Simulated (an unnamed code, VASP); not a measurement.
# Ge (Germanium): VASP beside the unnamed code

Aim: how closely do two programs agree when they are given the same cell, functional and k mesh? The structure shown is the end of the unnamed-code relaxation below.

Calculated with the unnamed code; plane waves, with VASP 6.6.1 beside it; PBEsol.

## Step 1: The structure

Symmetry: I4_1/amd, No. 141, tetragonal system. The conventional cell has a = 3.893 Å, b = 3.893 Å, c = 5.803 Å, α = 90.00°, β = 90.00°, γ = 90.00°. Nearest to Ge lie 4 Ge at 2.43 Å.

## Step 2: unnamed code: relaxation, PBEsol

The unnamed code runs on its PAW soft_1 files.

This run makes the geometry at which the two programs are then compared.

File input.yaml:

```yaml
crystal:
  lattice:
    - [0.0, 2.7526390693, 2.8803330704]
    - [2.7526390693, 0.0, 2.8803330704]
    - [2.7526390693, 2.7526390693, 0.0]
  atoms:
    - { symbol: Ge, position: [0.4999697252, 0.4999697252, 0.4999930461] }
    - { symbol: Ge, position: [0.7500302748, 0.7500302748, 0.7500069539] }
  conventional_axes: [[-1, 1, 1], [1, -1, 1], [1, 1, -1]]
kpoints:
  mp_grid: { grid: [12, 12, 12], shift: [0.5, 0.5, 0.5] }
hamiltonian:
  xc: pbesol
  pseudopotentials: { kind: paw, paw: { folder: soft_1 }, xc_functional: pbe }
scf:
  occupations: { method: gaussian, width: 0.015 }
output:
  forces: true
  stress: true
  eigenvalues: true
relax:
  adjacent_minimum: "off"
  f_tol: 0.001
  max_steps: 60
  cell: { stress_tol: 0.01, fix: [a, b, angles] }
```

Command:

```bash
> dft run input.yaml --threads 4 --pin off --max-ram 10240MiB --backend cpu --events-out ev --progress --plain --runs-dir out
```

Numbers of over 12 decimals in the logs are rounded to 6 here.

What it wrote:

```text
Engine: dft, aarch64-unknown-linux-gnu
Pseudopotentials: kind: paw
Pseudopotential: Ge, paw, valence charge 14, recommended cutoff 420 eV (normal), soft_1/Ge.paw
Functional definition: PBEsol
  exchange = pbesol_x
  correlation = pbesol_c
Crystal: 2 atoms, lattice volume = 43.649 Å³
Basis set: ecut = 420 eV, 885 PW (Γ), exchange–correlation on 54×54×54 points (8 copies of the dense FFT grid, shifted against one another)
Bands: 18, of which v1, the nominal top of the filled ones, is band 14 counted from 1 (13 counted from 0)
Symmetry: 4 space group operations
Space group: C2/m (ITA 12), of the structure as read, at distance tolerance 3.5e-5 Å
k-points: 468 of 1728
Non-local potential: Ge, projectors of the file, l = 0: 2, l = 1: 2, l = 2: 3, l = 3: 1
PAW form: soft (Blöchl's): semilocal exchange-correlation on the pseudo side does not see the compensation charge
PAW frozen core: Ge, regenerated for the run's functional, and the local potential with it (the file was generated under x = pbe(κ = 0.804, μ = 0.219515), c = pbe(β = 0.066725))
PAW one-centre angular grid: Ge, 590 points (default); XC on 64 Gauss nodes
Initial density: superposition of atomic densities (chi_scale 0.1, normalization cell)
Initial wavefunctions: pseudopotential atomic-orbital guess
Functional: x = pbesol(κ = 0.804, μ = 0.123457), c = pbesol(β = 0.046)
SCF iter   1: F=—  HF=-8507.047251 eV  |F-HF|=—  |Δ(HF+E_count)|=         —  Δρ=3.69e-2  dr2=4.72e-1  ethr=3.10e-3  ⟨swp⟩=6.0  Hψ=39376  notcnv=0
preconditioner: auto → none  [insulator: Δε(μ)=0.208 eV  Ē_g=23.445 eV  σ=0.015 eV  W_gap=1.00  n_scr=14 (ndim 8)  ℏωp=29.7 eV  f_vac=0.000  D(μ)=0.00/eV (n_scr^D=0)  ε∞_Penn≈2.6]
SCF iter   2: F=—  HF=-8506.978311 eV  |F-HF|=—  |Δ(HF+E_count)|=   6.89e-2  Δρ=1.75e-2  dr2=8.78e-2  ethr=1.69e-3  ⟨swp⟩=2.0  Hψ=13885  notcnv=0
SCF iter   3: F=—  HF=-8506.971686 eV  |F-HF|=—  |Δ(HF+E_count)|=   6.63e-3  Δρ=1.88e-3  dr2=4.00e-4  ethr=3.14e-4  ⟨swp⟩=2.5  Hψ=12111  notcnv=0
SCF iter   4: F=—  HF=-8506.971882 eV  |F-HF|=—  |Δ(HF+E_count)|=   1.96e-4  Δρ=4.24e-4  dr2=5.78e-5  ethr=1.43e-6  ⟨swp⟩=2.0  Hψ=16298  notcnv=0
SCF iter   5: F=—  HF=-8506.971741 eV  |F-HF|=—  |Δ(HF+E_count)|=   1.41e-4  Δρ=5.95e-5  dr2=1.15e-6  ethr=2.06e-7  ⟨swp⟩=2.0  Hψ=14977  notcnv=0
SCF iter   6: F=—  HF=-8506.971740 eV  |F-HF|=—  |Δ(HF+E_count)|=   1.10e-6  Δρ=2.81e-5  dr2=1.86e-7  ethr=3.57e-10  ⟨swp⟩=5.5  Hψ=38492  notcnv=0
SCF iter   7: F=-8506.971740 eV  HF=-8506.971740 eV  |F-HF|=1.84e-9  |Δ(HF+E_count)|=   1.42e-7  Δρ=2.08e-6  dr2=9.97e-10  ethr=3.57e-10  ⟨swp⟩=4.4  Hψ=31732  notcnv=0
SCF 1 converged in 7 iterations: F = -8506.971740 eV  dr2 = 9.97e-10
  greatest PAW one-centre occupation: 0.998 electrons in one spin orbital (limit 2), on the Ge atom at site 1 (counted from 0), in its partial waves of l = 2
relax step   1: F+E_penalty+E_count = -8506.97173986 eV  Δ(F+E_penalty+E_count) = +0.000e0 eV  max|allowed force component| = 5.423e-4 eV/Å  Δτ_max = 0.0000 Å  P = +3.452 GPa  Ω = 43.649 Å³  fix = [a, b, alpha, beta, gamma]  reactions: a +4.667, b +4.667 GPa; alpha +0.007, beta +0.007, gamma +0.012 GPa/rad  (7 SCF iters, dr2 threshold 1.00e-7 eV, accepted)
[...]
relax step   2: F+E_penalty+E_count = -8506.97270217 eV  Δ(F+E_penalty+E_count) = -9.623e-4 eV  max|allowed force component| = 4.487e-4 eV/Å  Δτ_max = 0.0000 Å  P = +2.891 GPa  Ω = 43.945 Å³  energy of the carried Pulay correction = -5.587e-5 eV  fix = [a, b, alpha, beta, gamma]  reactions: a +4.296, b +4.296 GPa; alpha +0.005, beta +0.005, gamma +0.010 GPa/rad  (4 SCF iters, dr2 threshold 2.00e-7 eV, accepted)
[...]
relax step   3: F+E_penalty+E_count = -8506.97270403 eV  Δ(F+E_penalty+E_count) = -1.855e-6 eV  max|allowed force component| = 5.014e-6 eV/Å  Δτ_max = 0.0000 Å  P = +2.844 GPa  Ω = 43.970 Å³  energy of the carried Pulay correction = -6.067e-5 eV  fix = [a, b, alpha, beta, gamma]  reactions: a +4.265, b +4.265 GPa; alpha +0.005, beta +0.005, gamma +0.012 GPa/rad  (3 SCF iters, dr2 threshold 1.65e-8 eV, accepted)
[...]
relax step   4: F+E_penalty+E_count = -8506.97276599 eV  Δ(F+E_penalty+E_count) = -6.197e-5 eV  max|allowed force component| = 4.355e-6 eV/Å  Δτ_max = 0.0000 Å  P = +2.845 GPa  Ω = 43.970 Å³  fix = [a, b, alpha, beta, gamma]  reactions: a +4.265, b +4.265 GPa; alpha +0.005, beta +0.005, gamma +0.012 GPa/rad  stress off target by 3.44e-3 GPa on what of the cell is left free  SCF on the basis re-selected at this cell (its energy is not comparable with the rows above)  (5 SCF iters)
basis re-selected at this cell: Δ(F+E_penalty+E_count) = -6.197e-5 eV, ΔP = +0.001 GPa vs the last step (what re-selecting the basis moved, of the pressure what is left beyond the Pulay correction that the steps carried, after the strain that the cell walked since its last selection, with what the two solves' SCF thresholds leave and, on support functions, any second-order correction that the steps lacked; it is no m [...]
SCF converged after 5 iterations
Free energy (F): -8506.972766 eV
Harris-Foulkes:  -8506.972766 eV  (|F-HF|=3.64e-12)
Internal energy: -8506.972766 eV  (E = F + TS)
E sigma→0 (E₀):  -8506.972766 eV
Entropy (-TS):   -0.000000 eV (-0.000 meV/atom)
Fermi energy:    8.937042 eV
--- Per-component energies (eV) ---
  E_band       = -294.128300
  E_kinetic    = 186.698030
  E_local      = -4459.379644  (includes V_loc(G=0)·N_el)
  E_nonlocal   = 439.176294
  E_hartree    = 2127.064791
  E_xc         = -142.668588
  E_vxc        = -130.959417  (∫ρ·V_xc dr)
  E_paw        = -3945.037863  (= ΣΔE_a)
  E_vpaw       = -583.793154  (= ΣTr[D̂ρ^β])
  E_aug_tail   = 0.000034  (compensation charges beyond the density's cutoff)
  E_ewald      = -2714.661695
  E_core_change = 1.835876  (= ΣΔE_core)
  E_smearing   = -0.000000  (= −TS)
  E_closure    = -0.000000  (closes the sum)
  Σ components = -8506.972766   (vs F -8506.972766, Δ=0.00e0)
--- Forces (eV/Å), atoms counted from 1 ---
  atom   1  Ge     0.00000326     0.00000326    -0.00000436
  atom   2  Ge    -0.00000326    -0.00000326     0.00000436
  max |Σ_I F_I| component: 0.00e0 eV/Å
--- Stress (GPa, compression-positive) ---
        4.265180      -0.011644      -0.005180
       -0.011644       4.265180      -0.005180
       -0.005180      -0.005180       0.003435
  P = ⅓ Tr σ = 2.8446 GPa (28.446 kbar)
--- Band table (eV; the first three rows and the last of 468) ---
  k-point 0: bands = [... 10 lower, -4.1899, 8.0863, 8.6442, 8.9047, 9.5621, 11.3346, 11.3395, 11.6075]
  k-point 1: bands = [... 10 lower, -4.0701, 6.9718, 8.0445, 8.8443, 10.1227, 11.4510, 11.4662, 12.4088]
  k-point 2: bands = [... 10 lower, -3.7799, 5.3253, 7.6196, 8.5370, 9.9793, 11.9270, 12.0991, 13.5047]
  k-point 467: bands = [... 10 lower, -1.9700, 1.0791, 6.5902, 7.1713, 9.6745, 12.4835, 12.7744, 16.2259]
--- Relaxed structure (3 steps of the walk, 3 accepted, 1 SCFs on fresh bases) ---
  F+E_penalty+E_count = -8506.97276599 eV   max|allowed force component| = 4.355e-6 eV/Å   (the final SCF, on the basis selected at the relaxed cell)
  cell:  # Å, volume = 43.9703 Å³
    - [0, 2.7526390693, 2.901556]
    - [2.7526390693, 0, 2.901556]
    - [2.7526390693, 2.7526390693, 0]
  atoms:
    - { symbol: Ge, position: [0.499969, 0.499969, 0.500000] }
    - { symbol: Ge, position: [0.750031, 0.750031, 0.750000] }
```

The job ended after 16 s (4 threads of Arm Neoverse V2, shared host; peak memory 0.6 GiB).

[end of part 1 of 5]

[Lines on the potential files, build, host, timing and source positions are cut from VASP's logs without a mark.]

[Logs are printed without paths, hosts, clocks, repeated set-up lines and the standing remarks that a program may print on its own settings, such as how far it seeks lower states.]

[Hosts, paths, dates, database ids (printed as entryN), source tags and the programs' standing remarks are cut or masked in the printed files.]

[VASP runs that did not converge can be left out without a line of their own.]
